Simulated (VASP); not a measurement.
# BPO4: NMR shieldings, part 2 of 3

Wanted: the shieldings and field gradients at the nuclei of BPO4. The cell has space group P3_121. The start is a cell from a database of measured crystal structures.

VASP 6.6.1, plane waves and PAW; the level of theory is named at each step.

So far. Step 2 (Ground state): The cell has a gap of 7.26 eV on this mesh. Forces of up to 0.82 eV/Å remain in these settings, with PBE data sets under LDA.

## (3) Shielding tensors

This step: chemical shifts by linear response (GIPAW), LDA; plane waves and PAW (P, O, B) (VASP 6.6.1).

LCHIMAG computes the induced currents by linear response. It needs tightly converged orbitals and a cutoff well above the default; LEFG adds the field gradients at no cost.

Input file INCAR:

```
SYSTEM = BPO4
PREC = Accurate
ENCUT = 520
EDIFF = 1E-08
NELM = 100
ISMEAR = 0
SIGMA = 0.01
LREAL = Auto
ALGO = Normal
GGA = CA
NBANDS = 66
LWAVE = .FALSE.
LCHARG = .FALSE.
KPAR = 4
LCHIMAG = .TRUE.
LEFG = .TRUE.
DQ = 0.001
ICHIBARE = 1
LNMR_SYM_RED = .TRUE.
```

Input file POSCAR:

```
BPO4
1.0
    4.4605000000      0.0000000000      0.0000000000
   -2.2302500000      3.8629063136      0.0000000000
    0.0000000000      0.0000000000      9.9000000000
P O B
3 12 3
Direct
    0.5361000000      0.5361000000      0.5000000000
    0.0000000000      0.4639000000      0.1666666667
    0.4639000000      0.0000000000      0.8333333333
    0.5931000000      0.8646000000      0.9484333333
    0.1354000000      0.7285000000      0.2817666667
    0.2715000000      0.4069000000      0.6151000000
    0.8646000000      0.5931000000      0.0515666667
    0.7285000000      0.1354000000      0.7182333333
    0.4069000000      0.2715000000      0.3849000000
    0.5948000000      0.8768000000      0.4439433333
    0.1232000000      0.7180000000      0.7772766667
    0.2820000000      0.4052000000      0.1106100000
    0.8768000000      0.5948000000      0.5560566667
    0.7180000000      0.1232000000      0.2227233333
    0.4052000000      0.2820000000      0.8893900000
    0.5362000000      0.5362000000      0.0000000000
    0.0000000000      0.4638000000      0.6666666667
    0.4638000000      0.0000000000      0.3333333333
```

Input file KPOINTS:

```
Automatic mesh
0
Gamma
4 4 2
0 0 0
```

PAW data sets: P, O and B (LDA family, release 64).

Launch:

```console
mpirun -np 8 vasp_std
```

What it wrote:

```text
[banner, memory and clock lines left out]
running    8 mpi-ranks, on    1 nodes
 distrk:  each k-point on    2 cores,    4 groups
 distr:  one band on    1 cores,    2 groups

 POSCAR found type information on POSCAR P O B
 POSCAR found :  3 types and      18 ions
|                                                                             |
|           W    W    AA    RRRRR   N    N  II  N    N   GGGG   !!!           |
|           W    W   A  A   R    R  NN   N  II  NN   N  G    G  !!!           |
|           W    W  A    A  R    R  N N  N  II  N N  N  G       !!!           |
|           W WW W  AAAAAA  RRRRR   N  N N  II  N  N N  G  GGG   !            |
|           WW  WW  A    A  R   R   N   NN  II  N   NN  G    G                |
|           W    W  A    A  R    R  N    N  II  N    N   GGGG   !!!           |
|                                                                             |
|     For optimal performance we recommend to set                             |
|       NCORE = 2 up to number-of-cores-per-socket                            |
|     NCORE specifies how many cores store one orbital (NPAR=cpu/NCORE).      |
|     This setting can greatly improve the performance of VASP for DFT.       |
|     The default, NCORE=1 might be grossly inefficient on modern             |
|     multi-core architectures or massively parallel machines. Do your        |
|     Unfortunately you need to use the default for GW and RPA                |
|     calculations (for HF NCORE is supported but not extensively tested      |
|     yet).                                                                   |
|                                                                             |

 LDA part: xc-table for (Slater(with rela. corr.)+CA(PZ))
 , standard interpolation
 POSCAR, INCAR and KPOINTS ok, starting setup
 FFT: planning ... GRIDC
 FFT: planning ... GRID_SOFT
 FFT: planning ... GRID
 WAVECAR not read
 entering main loop
       N       E                     dE             d eps       ncg     rms          rms(c)
DAV:   1     0.545821582840E+03    0.54582E+03   -0.53533E+04  1056   0.141E+03
DAV:   2    -0.133250851975E+03   -0.67907E+03   -0.65984E+03  1288   0.333E+02
DAV:   3    -0.166796989539E+03   -0.33546E+02   -0.33336E+02  1320   0.756E+01
DAV:   4    -0.167199182392E+03   -0.40219E+00   -0.40117E+00  1304   0.907E+00
DAV:   5    -0.167205725882E+03   -0.65435E-02   -0.65394E-02  1272   0.111E+00    0.428E+01
DAV:   6    -0.152391367039E+03    0.14814E+02   -0.49431E+01  1254   0.282E+01    0.218E+01
DAV:   7    -0.152167229672E+03    0.22414E+00   -0.23843E+00  1264   0.568E+00    0.491E+00
DAV:   8    -0.152076316135E+03    0.90914E-01   -0.10986E-01  1280   0.154E+00    0.199E+00
DAV:   9    -0.152056939418E+03    0.19377E-01   -0.30513E-02  1288   0.783E-01    0.230E-01
DAV:  10    -0.152056905596E+03    0.33822E-04   -0.10353E-03  1272   0.134E-01    0.107E-01
DAV:  11    -0.152056944486E+03   -0.38890E-04   -0.10683E-04  1296   0.505E-02    0.176E-02
DAV:  12    -0.152056945230E+03   -0.74399E-06   -0.90798E-06  1280   0.141E-02    0.837E-03
DAV:  13    -0.152056945904E+03   -0.67405E-06   -0.12438E-06  1256   0.520E-03    0.151E-03
DAV:  14    -0.152056945877E+03    0.27276E-07   -0.14674E-07  1296   0.275E-03    0.456E-04
DAV:  15    -0.152056945884E+03   -0.71359E-08   -0.28237E-08   968   0.847E-04
ion   1
     0.0000000    -0.4139176    -0.3868280     0.1423760     0.6700058     0.2389754
     0.0000365    -0.4139176    -0.3868280     0.1423760     0.6700058     0.2389754
     0.0000503    -0.4139176    -0.3868280     0.1423760     0.6700058     0.2389754
     0.0000692    -0.4139176    -0.3868280     0.1423760     0.6700058     0.2389754
     0.0000953    -0.4139176    -0.3868280     0.1423760     0.6700058     0.2389754

     0.0000000   -10.3448602    -2.1291923     0.3108537     3.6878692     5.9726078
     0.0000365   -10.3448360    -2.1291882     0.3108533     3.6878621     5.9725939
     0.0000503   -10.3448212    -2.1291857     0.3108531     3.6878578     5.9725853
     0.0000692   -10.3447966    -2.1291815     0.3108528     3.6878506     5.9725711
     0.0000953   -10.3447558    -2.1291746     0.3108522     3.6878386     5.9725476

ion   2
     0.0000000     0.4139176    -0.3868280     0.1423760    -0.6700058     0.2389754
     0.0000365     0.4139176    -0.3868280     0.1423760    -0.6700058     0.2389754
     0.0000503     0.4139176    -0.3868280     0.1423760    -0.6700058     0.2389754
     0.0000692     0.4139176    -0.3868280     0.1423760    -0.6700058     0.2389754
     0.0000953     0.4139176    -0.3868280     0.1423760    -0.6700058     0.2389754

     0.0000000    10.3448602    -2.1291923     0.3108537    -3.6878692     5.9726078
     0.0000365    10.3448360    -2.1291882     0.3108533    -3.6878621     5.9725939
     0.0000503    10.3448212    -2.1291857     0.3108531    -3.6878578     5.9725853
     0.0000692    10.3447966    -2.1291815     0.3108528    -3.6878506     5.9725711
     0.0000953    10.3447558    -2.1291746     0.3108522    -3.6878386     5.9725476

ion   3
     0.0000000    -0.0000000     0.7736560     0.1423760     0.0000000    -0.4779509
     0.0000365    -0.0000000     0.7736560     0.1423760     0.0000000    -0.4779509
     0.0000503    -0.0000000     0.7736560     0.1423760     0.0000000    -0.4779509
     0.0000692    -0.0000000     0.7736560     0.1423760     0.0000000    -0.4779509
     0.0000953    -0.0000000     0.7736560     0.1423760     0.0000000    -0.4779509

     0.0000000    -0.0000000     4.2583845     0.3108537     0.0000000   -11.9452156
     0.0000365    -0.0000000     4.2583764     0.3108533     0.0000000   -11.9451877
     0.0000503    -0.0000000     4.2583714     0.3108531     0.0000000   -11.9451706
     0.0000692    -0.0000000     4.2583630     0.3108528     0.0000000   -11.9451422
     0.0000953    -0.0000000     4.2583492     0.3108522     0.0000000   -11.9450951

ion   4
     0.0000000    11.3765701    14.8923021    -2.3615026   -15.7520060     5.4186391
     0.0000293    11.3765700    14.8923020    -2.3615025   -15.7520058     5.4186391
     0.0000403    11.3765699    14.8923019    -2.3615025   -15.7520057     5.4186390
     0.0000555    11.3765697    14.8923016    -2.3615025   -15.7520055     5.4186389
     0.0000765    11.3765694    14.8923012    -2.3615024   -15.7520050     5.4186388

     0.0000000    40.8571973    52.5066090    -7.8635912   -55.6428673    18.8489571
     0.0000293    40.8571862    52.5065950    -7.8635891   -55.6428524    18.8489520
     0.0000403    40.8571788    52.5065855    -7.8635877   -55.6428424    18.8489487
     0.0000555    40.8571662    52.5065695    -7.8635854   -55.6428254    18.8489429
[...]
N       E                     dE             d eps       ncg     rms
RMM:   1    -0.316586187969E+03   -0.31659E+03   -0.42578E+02  3050   0.609E+01
RMM:   2    -0.325336061853E+03   -0.87499E+01   -0.17304E+01  3508   0.113E+01
RMM:   3    -0.326064506258E+03   -0.72844E+00   -0.73230E-01  3525   0.216E+00
RMM:   4    -0.326101391933E+03   -0.36886E-01   -0.75620E-02  3530   0.572E-01
RMM:   5    -0.326105590571E+03   -0.41986E-02   -0.59049E-03  3528   0.157E-01
RMM:   6    -0.326105953985E+03   -0.36341E-03   -0.90520E-04  3553   0.488E-02
RMM:   7    -0.326105990968E+03   -0.36983E-04   -0.50094E-05  3223   0.129E-02
RMM:   8    -0.326105994098E+03   -0.31296E-05   -0.77644E-06  2865   0.418E-03
RMM:   9    -0.326105994453E+03   -0.35481E-06   -0.49216E-07  2434   0.120E-03
RMM:  10    -0.326105994483E+03   -0.30355E-07   -0.75356E-08  2080   0.459E-04
RMM:  11    -0.326105994487E+03   -0.35733E-08   -0.47492E-09  1735   0.223E-04
BDIR= 3  IDIR= 1  IQ=  0
DAV:   1    -0.111212566138E+04   -0.11121E+04   -0.17462E-08  1456   0.600E-04
DAV:   2    -0.111212566138E+04    0.99817E-10   -0.10280E-09  1344   0.148E-04
       N       E                     dE             d eps       ncg     rms
RMM:   1    -0.316588394622E+03   -0.31659E+03   -0.42577E+02  3050   0.609E+01
RMM:   2    -0.325338700879E+03   -0.87503E+01   -0.17299E+01  3508   0.113E+01
RMM:   3    -0.326066841106E+03   -0.72814E+00   -0.73210E-01  3525   0.216E+00
RMM:   4    -0.326103708751E+03   -0.36868E-01   -0.75572E-02  3530   0.572E-01
RMM:   5    -0.326107904573E+03   -0.41958E-02   -0.59014E-03  3528   0.157E-01
RMM:   6    -0.326108267737E+03   -0.36316E-03   -0.90467E-04  3553   0.488E-02
RMM:   7    -0.326108304656E+03   -0.36920E-04   -0.49996E-05  3223   0.129E-02
RMM:   8    -0.326108307779E+03   -0.31228E-05   -0.77482E-06  2865   0.418E-03
RMM:   9    -0.326108308133E+03   -0.35353E-06   -0.49031E-07  2434   0.120E-03
RMM:  10    -0.326108308163E+03   -0.30317E-07   -0.75940E-08  2081   0.459E-04
RMM:  11    -0.326108308166E+03   -0.34722E-08   -0.45731E-09  1731   0.221E-04
BDIR= 3  IDIR= 1  IQ=  1
DAV:   1    -0.111212600778E+04   -0.11121E+04   -0.85371E-02  2034   0.106E+00
DAV:   2    -0.111212644479E+04   -0.43702E-03   -0.43702E-03  2296   0.265E-01
DAV:   3    -0.111212644925E+04   -0.44629E-05   -0.44630E-05  2216   0.256E-02
DAV:   4    -0.111212644935E+04   -0.10049E-06   -0.10021E-06  2272   0.394E-03
DAV:   5    -0.111212644936E+04   -0.27424E-08   -0.29606E-08  1768   0.576E-04
       N       E                     dE             d eps       ncg     rms
RMM:   1    -0.316588724646E+03   -0.31659E+03   -0.42576E+02  3049   0.609E+01
RMM:   2    -0.325339466698E+03   -0.87507E+01   -0.17294E+01  3508   0.113E+01
RMM:   3    -0.326067292577E+03   -0.72783E+00   -0.73193E-01  3525   0.216E+00
RMM:   4    -0.326104141591E+03   -0.36849E-01   -0.75521E-02  3530   0.572E-01
RMM:   5    -0.326108334341E+03   -0.41927E-02   -0.58976E-03  3528   0.157E-01
RMM:   6    -0.326108697204E+03   -0.36286E-03   -0.90404E-04  3553   0.487E-02
RMM:   7    -0.326108734052E+03   -0.36848E-04   -0.49886E-05  3223   0.128E-02
RMM:   8    -0.326108737166E+03   -0.31146E-05   -0.77298E-06  2865   0.417E-03
RMM:   9    -0.326108737518E+03   -0.35205E-06   -0.48812E-07  2434   0.119E-03
RMM:  10    -0.326108737549E+03   -0.30155E-07   -0.75505E-08  2082   0.458E-04
RMM:  11    -0.326108737552E+03   -0.34524E-08   -0.45463E-09  1731   0.221E-04
BDIR= 3  IDIR= 2  IQ= -1
DAV:   1    -0.111212365764E+04   -0.11121E+04   -0.85376E-02  2010   0.106E+00
DAV:   2    -0.111212409460E+04   -0.43696E-03   -0.43696E-03  2296   0.265E-01
DAV:   3    -0.111212409908E+04   -0.44831E-05   -0.44830E-05  2200   0.256E-02
DAV:   4    -0.111212409918E+04   -0.10076E-06   -0.10072E-06  2256   0.395E-03
DAV:   5    -0.111212409919E+04   -0.29761E-08   -0.29779E-08  1728   0.576E-04
       N       E                     dE             d eps       ncg     rms
RMM:   1    -0.316578101091E+03   -0.31658E+03   -0.42569E+02  3023   0.609E+01
RMM:   2    -0.325340822092E+03   -0.87627E+01   -0.17346E+01  3497   0.113E+01
RMM:   3    -0.326070750151E+03   -0.72993E+00   -0.73292E-01  3525   0.217E+00
RMM:   4    -0.326107721786E+03   -0.36972E-01   -0.76155E-02  3532   0.573E-01
RMM:   5    -0.326111919552E+03   -0.41978E-02   -0.59077E-03  3529   0.157E-01
RMM:   6    -0.326112283305E+03   -0.36375E-03   -0.91071E-04  3554   0.487E-02
RMM:   7    -0.326112319993E+03   -0.36688E-04   -0.49411E-05  3227   0.128E-02
RMM:   8    -0.326112323100E+03   -0.31075E-05   -0.78121E-06  2863   0.416E-03
RMM:   9    -0.326112323443E+03   -0.34268E-06   -0.47280E-07  2433   0.117E-03
RMM:  10    -0.326112323472E+03   -0.28594E-07   -0.69467E-08  2065   0.445E-04
RMM:  11    -0.326112323475E+03   -0.35431E-08   -0.47749E-09  1740   0.223E-04
BDIR= 3  IDIR= 2  IQ=  0
DAV:   1    -0.111212566138E+04   -0.11121E+04   -0.17461E-08  1456   0.600E-04
DAV:   2    -0.111212566138E+04   -0.18485E-09   -0.10228E-09  1344   0.148E-04
       N       E                     dE             d eps       ncg     rms
RMM:   1    -0.316578910578E+03   -0.31658E+03   -0.42567E+02  3023   0.609E+01
RMM:   2    -0.325337838602E+03   -0.87589E+01   -0.17331E+01  3497   0.113E+01
RMM:   3    -0.326066814035E+03   -0.72898E+00   -0.73208E-01  3525   0.217E+00
RMM:   4    -0.326103730691E+03   -0.36917E-01   -0.76032E-02  3532   0.573E-01
RMM:   5    -0.326107920524E+03   -0.41898E-02   -0.58973E-03  3529   0.157E-01
RMM:   6    -0.326108283585E+03   -0.36306E-03   -0.90890E-04  3554   0.487E-02
RMM:   7    -0.326108320167E+03   -0.36582E-04   -0.49266E-05  3227   0.128E-02
RMM:   8    -0.326108323264E+03   -0.30975E-05   -0.77835E-06  2863   0.415E-03
RMM:   9    -0.326108323606E+03   -0.34132E-06   -0.47118E-07  2432   0.117E-03
RMM:  10    -0.326108323634E+03   -0.28458E-07   -0.68791E-08  2064   0.444E-04
RMM:  11    -0.326108323638E+03   -0.35599E-08   -0.48273E-09  1743   0.223E-04
BDIR= 3  IDIR= 2  IQ=  1
DAV:   1    -0.111212678215E+04   -0.11121E+04   -0.85380E-02  2010   0.106E+00
DAV:   2    -0.111212721932E+04   -0.43717E-03   -0.43717E-03  2304   0.265E-01
DAV:   3    -0.111212722381E+04   -0.44920E-05   -0.44922E-05  2224   0.256E-02
DAV:   4    -0.111212722391E+04   -0.10110E-06   -0.10099E-06  2248   0.396E-03
DAV:   5    -0.111212722391E+04   -0.30468E-08   -0.29885E-08  1760   0.577E-04
       N       E                     dE             d eps       ncg     rms
RMM:   1    -0.316577824074E+03   -0.31658E+03   -0.42565E+02  3023   0.609E+01
RMM:   2    -0.325332981700E+03   -0.87552E+01   -0.17315E+01  3497   0.113E+01
RMM:   3    -0.326060995065E+03   -0.72801E+00   -0.73126E-01  3525   0.217E+00
RMM:   4    -0.326097855895E+03   -0.36861E-01   -0.75907E-02  3532   0.573E-01
RMM:   5    -0.326102037468E+03   -0.41816E-02   -0.58863E-03  3529   0.157E-01
RMM:   6    -0.326102399772E+03   -0.36230E-03   -0.90696E-04  3554   0.486E-02
RMM:   7    -0.326102436236E+03   -0.36465E-04   -0.49103E-05  3226   0.127E-02
RMM:   8    -0.326102439322E+03   -0.30859E-05   -0.77519E-06  2863   0.415E-03
RMM:   9    -0.326102439662E+03   -0.33968E-06   -0.46910E-07  2432   0.116E-03
RMM:  10    -0.326102439690E+03   -0.28318E-07   -0.68389E-08  2064   0.444E-04
RMM:  11    -0.326102439694E+03   -0.35404E-08   -0.48056E-09  1741   0.223E-04
       N       E                     dE             d eps       ncg     rms
RLQ:   1    -0.416112887819E+01   -0.41611E+01   -0.76484E+00  2977   0.706E+00
RLQ:   2    -0.425599164698E+01   -0.94863E-01   -0.16091E-01  3503   0.974E-01
RLQ:   3    -0.426225988729E+01   -0.62682E-02   -0.88913E-03  3527   0.189E-01
RLQ:   4    -0.426267480193E+01   -0.41491E-03   -0.10427E-03  3544   0.530E-02
RLQ:   5    -0.426271595139E+01   -0.41149E-04   -0.64888E-05  3407   0.138E-02
RLQ:   6    -0.426271925442E+01   -0.33030E-05   -0.87834E-06  2981   0.431E-03
RLQ:   7    -0.426271964181E+01   -0.38739E-06   -0.57409E-07  2489   0.124E-03
RLQ:   8    -0.426271967356E+01   -0.31750E-07   -0.89557E-08  2137   0.470E-04
RLQ:   9    -0.426271967704E+01   -0.34818E-08   -0.47576E-09  1748   0.219E-04
```

It took 26 min on 8 MPI ranks of Intel Xeon Platinum 8259CL at 2.50GHz (Skylake/Cascade Lake), shared host; peak memory 4.1 GiB.

(Continued in part 3 of 3.)

[Lines on the potential files, build, host, timing and source positions are cut from VASP's logs without a mark.]

[Logs are printed without paths, hosts, clocks, repeated set-up lines and the standing remarks that a program may print on its own settings, such as how far it seeks lower states.]

[Hosts, paths, dates, database ids (printed as entryN), source tags and the programs' standing remarks are cut or masked in the printed files.]
